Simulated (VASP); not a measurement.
## Mn3Sn: magnetic orders

Aim: compare collinear orders of Mn3Sn. The start is a cell from a database of measured crystal structures.

Method: PBE, spin-polarised, from parallel moments; plane waves and PAW (Sn, Mn), in the first sound run; inputs show where later runs differ, in VASP 6.6.1.

Most raw output is cut from this account.

### Step 1. Starting point

It takes space group P6_3/mmc (No. 194, hexagonal). The conventional cell has a = 5.670 Å, b = 5.670 Å, c = 4.530 Å, α = 90.00°, β = 90.00°, γ = 120.00°. Nearest to Sn lie 12 Mn at 2.79 to 2.84 Å. Nearest to Mn lie 4 Sn at 2.79 to 2.84 Å and 8 Mn at 2.80 to 2.84 Å. Farther neighbours are not listed.

### Step 2. Magnetic order, start order fm, signs ++++++

Each run starts from other signs of the moments at the same geometry and cutoff; gentle mixing helps it keep them. Any wave vector in a name is a fraction of the reciprocal vectors of the first cell as typed.

INCAR

```
SYSTEM = Mn3Sn
PREC = Normal
ENCUT = 350
EDIFF = 1E-06
NELM = 150
ISMEAR = 1
SIGMA = 0.1
LREAL = .FALSE.
ALGO = Normal
GGA = PE
NBANDS = 44
ISPIN = 2
MAGMOM = 0 0 4 4 4 4 4 4
LASPH = .TRUE.
LMAXMIX = 4
LORBIT = 11
LWAVE = .FALSE.
LCHARG = .TRUE.
AMIX = 0.2
BMIX = 1E-04
AMIX_MAG = 0.8
BMIX_MAG = 1E-04
```

POSCAR

```
Mn3Sn
1.0
    5.6700000000      0.0000000000      0.0000000000
   -2.8350000000      4.9103640395      0.0000000000
    0.0000000000      0.0000000000      4.5300000000
Sn Mn
2 6
Direct
    0.6666666667      0.3333333333      0.7500000000
    0.3333333333      0.6666666667      0.2500000000
    0.6659999999      0.8330000000      0.7500000000
    0.8330000000      0.1670000001      0.2500000000
    0.1670000001      0.3340000001      0.7500000000
    0.3340000001      0.1670000001      0.2500000000
    0.1670000001      0.8330000000      0.7500000000
    0.8330000000      0.6659999999      0.2500000000
```

KPOINTS

```
Automatic mesh
0
Gamma
4 4 4
0 0 0
```

Potentials, in the order of the species: Sn and Mn (PBE family, release 64).

The run is started by

```sh
> mpirun -np 1 vasp_std
```

Wall time 82 s (1 MPI rank of Intel Xeon Platinum 8259CL at 2.50GHz (Skylake/Cascade Lake), shared host); peak memory 0.19 GiB.

The magnetic state follows from one typed start and may not be the lowest. The k-mesh is coarse for a metal. The data sets Sn and Mn keep the semicore shell frozen, which is cheaper and a little less accurate.

This step gave:

* electronic cycles: 17
* electrons: 50
* free energy (TOTEN): -59.9479 eV
* energy at zero smearing: -59.9469 eV
* Fermi energy: 6.057 eV
* moment of the cell, from the last line of the log: 18.98 μB
* metallic: yes

Spin moment in the PAW sphere by atom:

```csv
atom,spin moment in the PAW sphere (μB)
Sn1,-0.24
Sn2,-0.24
Mn3,3.12
Mn4,3.12
Mn5,3.12
Mn6,3.12
Mn7,3.12
Mn8,3.12
```

Force by atom:

```csv
atom,x (eV/Å),y (eV/Å),z (eV/Å),size
Sn1,0.000,0.000,0.000,0.000
Sn2,0.000,0.000,0.000,0.000
Mn3,0.370,0.214,0.000,0.428
Mn4,0.370,-0.214,0.000,0.428
Mn5,0.000,-0.428,0.000,0.428
Mn6,-0.370,-0.214,0.000,0.428
Mn7,-0.370,0.214,0.000,0.428
Mn8,0.000,0.428,0.000,0.428
```

Spin density in the ab plane at fractional z = 0.250, with atoms of Sn and Mn within 0.2 Å of it.

Values in e/Å³, 16 rows by 16 columns, each cell a mean:
```
0.0 0.0 0.0 0.1 0.1 0.0 0.0 0.0 0.0 0.0 0.1 0.1 0.1 0.0 0.0 0.0
0.1 0.0 0.0 0.0 0.0 0.0 0.0 0.0 0.0 0.0 0.0 0.0 0.0 0.0 0.1 0.1
0.1 0.0 0.0 0.0 0.0 0.0 0.0 0.0 0.0 0.0 0.0 0.0 0.0 0.2 0.4 0.3
0.2 0.0 0.0 0.0 0.0 0.0 0.0 0.0 0.0 0.0 0.0 0.1 0.4 1.1 1.6 0.8
0.2 0.0 0.0 0.0 0.0 0.0 0.0 0.0 0.0 0.0 0.0 0.3 1.5 3.1 2.9 1.1
0.1 0.0 0.0 0.0 0.0 0.0 0.0 0.0 0.0 0.0 0.1 0.8 2.6 3.5 2.2 0.6
0.0 0.0 0.0 0.0 0.0 0.0 0.0 0.0 0.0 0.0 0.1 0.7 1.7 1.6 0.6 0.1
0.0 0.0 0.0 0.0 0.0 0.0 0.0 0.0 0.0 0.0 0.1 0.3 0.5 0.3 0.1 0.0
0.0 0.0 0.0 0.0 0.0 0.0 0.0 0.0 0.0 0.0 0.0 0.1 0.1 0.0 0.0 0.0
0.1 0.0 0.0 0.0 0.0 0.0 0.1 0.1 0.0 0.0 0.0 0.0 0.0 0.0 0.1 0.1
0.1 0.0 0.0 0.0 0.1 0.2 0.4 0.3 0.1 0.0 0.0 0.0 0.0 0.2 0.3 0.3
0.2 0.0 0.0 0.1 0.4 1.3 1.7 0.9 0.2 0.0 0.0 0.0 0.4 1.2 1.7 1.0
0.1 0.0 0.0 0.3 1.4 3.3 2.8 1.0 0.2 0.0 0.0 0.3 1.5 3.2 2.9 1.0
0.1 0.0 0.1 0.7 2.4 3.6 2.1 0.5 0.1 0.0 0.1 0.7 2.5 3.5 2.1 0.5
0.0 0.0 0.2 0.7 1.7 1.7 0.7 0.1 0.0 0.0 0.1 0.8 1.8 1.6 0.6 0.1
0.0 0.0 0.1 0.3 0.5 0.3 0.1 0.0 0.0 0.0 0.1 0.4 0.4 0.3 0.1 0.0
```
Columns run along a (5.7 Å), rows up along b (5.7 Å). Atoms in or near the plane, at fractional coordinates: Sn at (0.33, 0.67), Mn at (0.83, 0.17), Mn at (0.33, 0.17), Mn at (0.83, 0.67).

Valence density in the ab plane at fractional z = 0.250, with atoms of Sn and Mn within 0.2 Å of it. It is the smooth field of the valence electrons, not physical close to the nuclei.

Ten even steps from '_' (-0.1 e/Å³) to '@' (5.3 e/Å³), each cell a mean:
```
________________________________
________________________________
__________________________......
..______________________..--==::
______________________..==%%%%--
______________________::##@@**..
______________________::++==::__
______________________......____
________________________________
________________________________
____________....__________......
..______..--==::..______..--==::
______..==@@%%--..____..==@@%%--
______::**@@**..______::##@@**..
______::++==::________::++==::__
______......__________......____
```
Columns run along a (5.7 Å), rows up along b (5.7 Å). Atoms in or near the plane, at fractional coordinates: Sn at (0.33, 0.67), Mn at (0.83, 0.17), Mn at (0.33, 0.17), Mn at (0.83, 0.67).

The largest moment at the end is 3.12 μB, and the moments of the cell sum to 18.98 μB.

### Step 3. Magnetic order, start order AFM 1, signs ++-+--

This step: PBE, spin-polarised, from moments of both signs; plane waves and PAW (Sn, Mn) (VASP 6.6.1).

Changes to INCAR since step 2:

```diff
@@ -12,3 +12,3 @@
 ISPIN = 2
-MAGMOM = 0 0 4 4 4 4 4 4
+MAGMOM = 0 0 4 4 -4 4 -4 -4
 LASPH = .TRUE.
```

POSCAR is that of step 2.

KPOINTS is that of step 2.

The run is started by

```sh
> mpirun -np 1 vasp_std
```

Run time: 2.3 min. Hardware: 1 MPI rank; peak memory 0.22 GiB.

This step gave:

- electronic cycles: 18
- free energy (TOTEN): -60.1026 eV
- energy at zero smearing: -60.1033 eV
- Fermi energy: 6.128 eV

Spin moment in the PAW sphere by atom:

```csv
atom,spin moment in the PAW sphere (μB)
Sn1,-0.01
Sn2,0.01
Mn3,3.16
Mn4,2.87
Mn5,-3.06
Mn6,3.06
Mn7,-2.87
Mn8,-3.16
```

Force by atom:

```csv
atom,x (eV/Å),y (eV/Å),z (eV/Å),size
Sn1,0.164,-0.136,0.000,0.213
Sn2,-0.200,0.074,0.000,0.213
Mn3,0.664,0.225,0.000,0.701
Mn4,0.566,-0.224,0.000,0.609
Mn5,-0.085,-0.621,0.000,0.627
Mn6,-0.495,-0.384,0.000,0.627
Mn7,-0.477,0.378,0.000,0.609
Mn8,-0.137,0.687,0.000,0.701
```

Spin density in the ab plane at fractional z = 0.250, with atoms of Sn and Mn within 0.2 Å of it.

Ten even steps from '_' (-3.5 e/Å³) to '@' (3.4 e/Å³), each cell a mean:
```
++++++++++++++++++++++++++++++++
==++++++++++++++++++++++++++====
==++++++++++++++++++++++========
====++++++++++++++++++====--::--
==++++++++++++++++++====::____--
==++++++++++++++++++==--..__..==
++++++++++++++++++====--::::====
++++++++++++++++++++==========++
++++++++++++++++++++========++++
++++++++++++++++++++++++++++++++
++++++++++++++++++++++++++++++++
++++++++++**##**++++++++++**##**
++++++++**@@%%**++++++++**@@%%**
++++++++%%@@##++++++++++%%@@##++
++++++**####++++++++++**####++++
++++++++++++++++++++++++++++++++
```
Columns run along a (5.7 Å), rows up along b (5.7 Å). Atoms in or near the plane, at fractional coordinates: Sn at (0.33, 0.67), Mn at (0.83, 0.17), Mn at (0.33, 0.17), Mn at (0.83, 0.67).

Valence density in the ab plane at fractional z = 0.250, with atoms of Sn and Mn within 0.2 Å of it. It is the smooth field of the valence electrons, not physical close to the nuclei.

Values in e/Å³, 16 rows by 16 columns, each cell a mean:
```
 0.2  0.2  0.2  0.3  0.3  0.2  0.2  0.2  0.2  0.2  0.2  0.3  0.3  0.2  0.2  0.2
 0.2  0.2  0.2  0.2  0.2  0.2  0.3  0.3  0.3  0.2  0.2  0.2  0.2  0.2  0.2  0.2
 0.3  0.2  0.2  0.2  0.3  0.3  0.2  0.2  0.3  0.3  0.2  0.2  0.3  0.4  0.7  0.6
 0.4  0.2  0.2  0.3  0.2  0.1  0.1  0.2  0.3  0.3  0.2  0.3  0.7  1.8  2.4  1.4
 0.4  0.2  0.3  0.2  0.1 -0.1 -0.1  0.1  0.3  0.2  0.2  0.5  2.3  4.7  4.3  1.7
 0.3  0.2  0.3  0.2  0.0 -0.1  0.0  0.2  0.3  0.2  0.3  1.2  3.9  5.3  3.2  0.8
 0.2  0.2  0.3  0.2  0.1  0.1  0.2  0.2  0.2  0.2  0.3  1.2  2.6  2.4  1.0  0.3
 0.2  0.2  0.3  0.2  0.2  0.2  0.3  0.2  0.2  0.2  0.3  0.6  0.8  0.6  0.3  0.2
 0.2  0.2  0.3  0.3  0.3  0.3  0.2  0.2  0.2  0.2  0.2  0.3  0.3  0.2  0.2  0.2
 0.2  0.2  0.2  0.2  0.2  0.2  0.2  0.3  0.2  0.2  0.2  0.2  0.2  0.2  0.2  0.2
 0.3  0.2  0.2  0.2  0.3  0.4  0.6  0.6  0.3  0.2  0.2  0.2  0.3  0.4  0.6  0.5
 0.4  0.2  0.2  0.3  0.7  1.9  2.5  1.5  0.5  0.3  0.2  0.3  0.7  1.9  2.5  1.4
 0.4  0.2  0.2  0.6  2.3  4.9  4.3  1.7  0.4  0.2  0.3  0.6  2.4  4.8  4.3  1.7
 0.3  0.2  0.3  1.2  3.6  5.3  3.2  1.0  0.3  0.2  0.3  1.2  3.8  5.2  3.2  0.9
 0.2  0.2  0.3  1.2  2.6  2.5  1.1  0.4  0.2  0.2  0.3  1.2  2.6  2.5  1.1  0.3
 0.2  0.2  0.3  0.6  0.8  0.5  0.3  0.2  0.2  0.2  0.3  0.6  0.8  0.6  0.3  0.2
```
Columns run along a (5.7 Å), rows up along b (5.7 Å). Atoms in or near the plane, at fractional coordinates: Sn at (0.33, 0.67), Mn at (0.83, 0.17), Mn at (0.33, 0.17), Mn at (0.83, 0.67).

The largest moment at the end is 3.16 μB, and the moments of the cell sum to 0.00 μB.

### Step 4. Magnetic order, start order AFM 2, signs +-+-+-

Changes to INCAR since step 3:

```diff
@@ -12,3 +12,3 @@
 ISPIN = 2
-MAGMOM = 0 0 4 4 -4 4 -4 -4
+MAGMOM = 0 0 4 -4 4 -4 4 -4
 LASPH = .TRUE.
@@ -17,3 +17,3 @@
 LWAVE = .FALSE.
-LCHARG = .TRUE.
+LCHARG = .FALSE.
 AMIX = 0.2
```

POSCAR is that of step 3.

KPOINTS is that of step 3.

The run is started by

```sh
> mpirun -np 1 vasp_std
```

It took 76 s on 1 MPI rank; peak memory 0.19 GiB.

Spin moment in the PAW sphere by atom:

```csv
atom,spin moment in the PAW sphere (μB)
Sn1,-0.02
Sn2,0.02
Mn3,2.93
Mn4,-2.93
Mn5,2.93
Mn6,-2.93
Mn7,2.93
Mn8,-2.93
```

The largest moment at the end is 2.93 μB, and the moments of the cell sum to 0.00 μB.

### Step 5. Magnetic order, start order AFM 3, signs +++---

Changes to INCAR since step 4:

```diff
@@ -12,3 +12,3 @@
 ISPIN = 2
-MAGMOM = 0 0 4 -4 4 -4 4 -4
+MAGMOM = 0 0 4 4 4 -4 -4 -4
 LASPH = .TRUE.
```

POSCAR is that of step 4.

KPOINTS is that of step 4.

The run is started by

```sh
> mpirun -np 1 vasp_std
```

It took 2.1 min on 1 MPI rank; peak memory 0.22 GiB.

Spin moment in the PAW sphere by atom:

```csv
atom,spin moment in the PAW sphere (μB)
Sn1,0.01
Sn2,-0.01
Mn3,2.95
Mn4,3.10
Mn5,2.95
Mn6,-2.95
Mn7,-3.10
Mn8,-2.95
```

The largest moment at the end is 3.10 μB, and the moments of the cell sum to 0.00 μB.

### Step 6. Magnetic order, start order ferri 4, signs ++-++-

Changes to INCAR since step 5:

```diff
@@ -12,3 +12,3 @@
 ISPIN = 2
-MAGMOM = 0 0 4 4 4 -4 -4 -4
+MAGMOM = 0 0 4 4 -4 4 4 -4
 LASPH = .TRUE.
```

POSCAR is that of step 5.

KPOINTS is that of step 5.

The run is started by

```sh
> mpirun -np 1 vasp_std
```

Wall time 2.3 min (1 MPI rank); peak memory 0.22 GiB.

Spin moment in the PAW sphere by atom:

```csv
atom,spin moment in the PAW sphere (μB)
Sn1,-0.08
Sn2,-0.08
Mn3,2.85
Mn4,2.85
Mn5,-3.39
Mn6,2.85
Mn7,2.85
Mn8,-3.39
```

The largest moment at the end is 3.39 μB, and the moments of the cell sum to 4.67 μB.

### Step 7. Side by side

Times are for 1 MPI rank of Intel Xeon Platinum 8259CL at 2.50GHz (Skylake/Cascade Lake), shared host. The series side by side:

```csv
no.,start order,energy at zero smearing less the lowest (eV),"moment of the cell, from the last line of the log (μB)",time,memory (GiB)
1,fm,0.3708,18.98,82 s,0.19
2,afm 1,0.2144,0,2.3 min,0.22
3,afm 2,0.3611,0,76 s,0.19
4,afm 3,0.7100,0,2.1 min,0.22
5,ferri 4,0,4.668,2.3 min,0.22
```

### Step 8. No spin polarisation

This step: PBE, no spin polarisation; plane waves and PAW (Sn, Mn) (VASP 6.6.1).

A run without spin shows what magnetism as such gains.

Changes to INCAR since step 6:

```diff
@@ -10,7 +10,4 @@
 GGA = PE
-NBANDS = 44
-ISPIN = 2
-MAGMOM = 0 0 4 4 -4 4 4 -4
+NBANDS = 33
 LASPH = .TRUE.
-LMAXMIX = 4
 LORBIT = 11
```

POSCAR is that of step 6.

KPOINTS is that of step 6.

The run is started by

```sh
> mpirun -np 1 vasp_std
```

The job ended after 34 s (1 MPI rank; peak memory 0.16 GiB).

This run has no spin polarisation, although Mn can carry a moment.

Numbers from this step:

| Property | Result |
| --- | --- |
| electronic cycles | 16 |
| free energy (TOTEN) | -56.3957 eV |
| energy at zero smearing | -56.3948 eV |
| Fermi energy | 5.643 eV |

Force by atom:

```csv
atom,x (eV/Å),y (eV/Å),z (eV/Å),size
Sn1,0.000,0.000,0.000,0.000
Sn2,0.000,0.000,0.000,0.000
Mn3,0.488,0.282,0.000,0.563
Mn4,0.488,-0.282,0.000,0.563
Mn5,0.000,-0.563,0.000,0.563
Mn6,-0.488,-0.282,0.000,0.563
Mn7,-0.488,0.282,0.000,0.563
Mn8,0.000,0.563,0.000,0.563
```

Energy at zero smearing: -56.39482 eV.

### Step 9. Summary

This step: collinear magnetic orders, PBE; plane waves and PAW (VASP 6.6.1).

This step runs nothing: it gathers the runs above.

Numbers from this step:

* mean moment in the lowest run: 3.034 μB
* nearest-neighbour exchange: -10.52 meV

Orders, by row:

```csv
order,signs,energy above the lowest (meV/magnetic atom),total moment (μB),mean moment on carriers (μB),gap on the mesh (eV),"signs at the end, of the atoms given a moment"
fm,++++++,61.79,18.98,3.115,0,++++++
afm 1,++-+--,35.73,0,3.031,0,++-+--
afm 2,+-+-+-,60.18,0,2.927,0,+-+-+-
afm 3,+++---,118.3,0,2.998,0,+++---
ferri 4,++-++-,0,4.668,3.034,0,++-++-
nm,,653.8,0,0,0,-
```

E = E0 - sum over pairs, each once, of J e_i.e_j with unit vectors; J > 0 favours parallel moments; fitted to the orders that kept their signs. Exchange, by row:

```csv
pair,distance in the start cell (Å),J (meV)
Mn-Mn,2.8,-10.52
Mn-Mn,3.98,11.87
```

### Step 10. Outcome

| Quantity | Value |
| --- | --- |
| mean moment in the lowest run | 3.03 μB |
| nearest-neighbour exchange | -10.5 meV |

In words: The lowest run started as ferri 4 and holds 3.03 μB on average over the atoms that were given a moment; the next state, from afm 1, lies 35.7 meV a magnetic atom higher. It ends with the signs ++-++- and a net moment of 4.67 μB a cell: opposed moments that don't cancel. The cell was not relaxed for each state; their pressures run from -6.6 to -3.5 GPa, which can move the order. The fit leaves 18.80 meV a magnetic atom unexplained; farther shells are lumped into these constants. On this k mesh the moments and energy differences of a metal are not converged, and no denser mesh was tried, so the order found is tentative. Only these collinear orders were tried, and their comparison leaves spin-orbit coupling out.

[Lines on the potential files, build, host, timing and source positions are cut from VASP's logs without a mark.]

[Logs are printed without paths, hosts, clocks, repeated set-up lines and the standing remarks that a program may print on its own settings, such as how far it seeks lower states.]

[Hosts, paths, dates, database ids (printed as entryN), source tags and the programs' standing remarks are cut or masked in the printed files.]

[Runs that stopped without an error message from VASP are left out.]

[In band tables of VASP the shares of atoms and orbitals are scaled to a sum of 1 inside the atoms' spheres.]
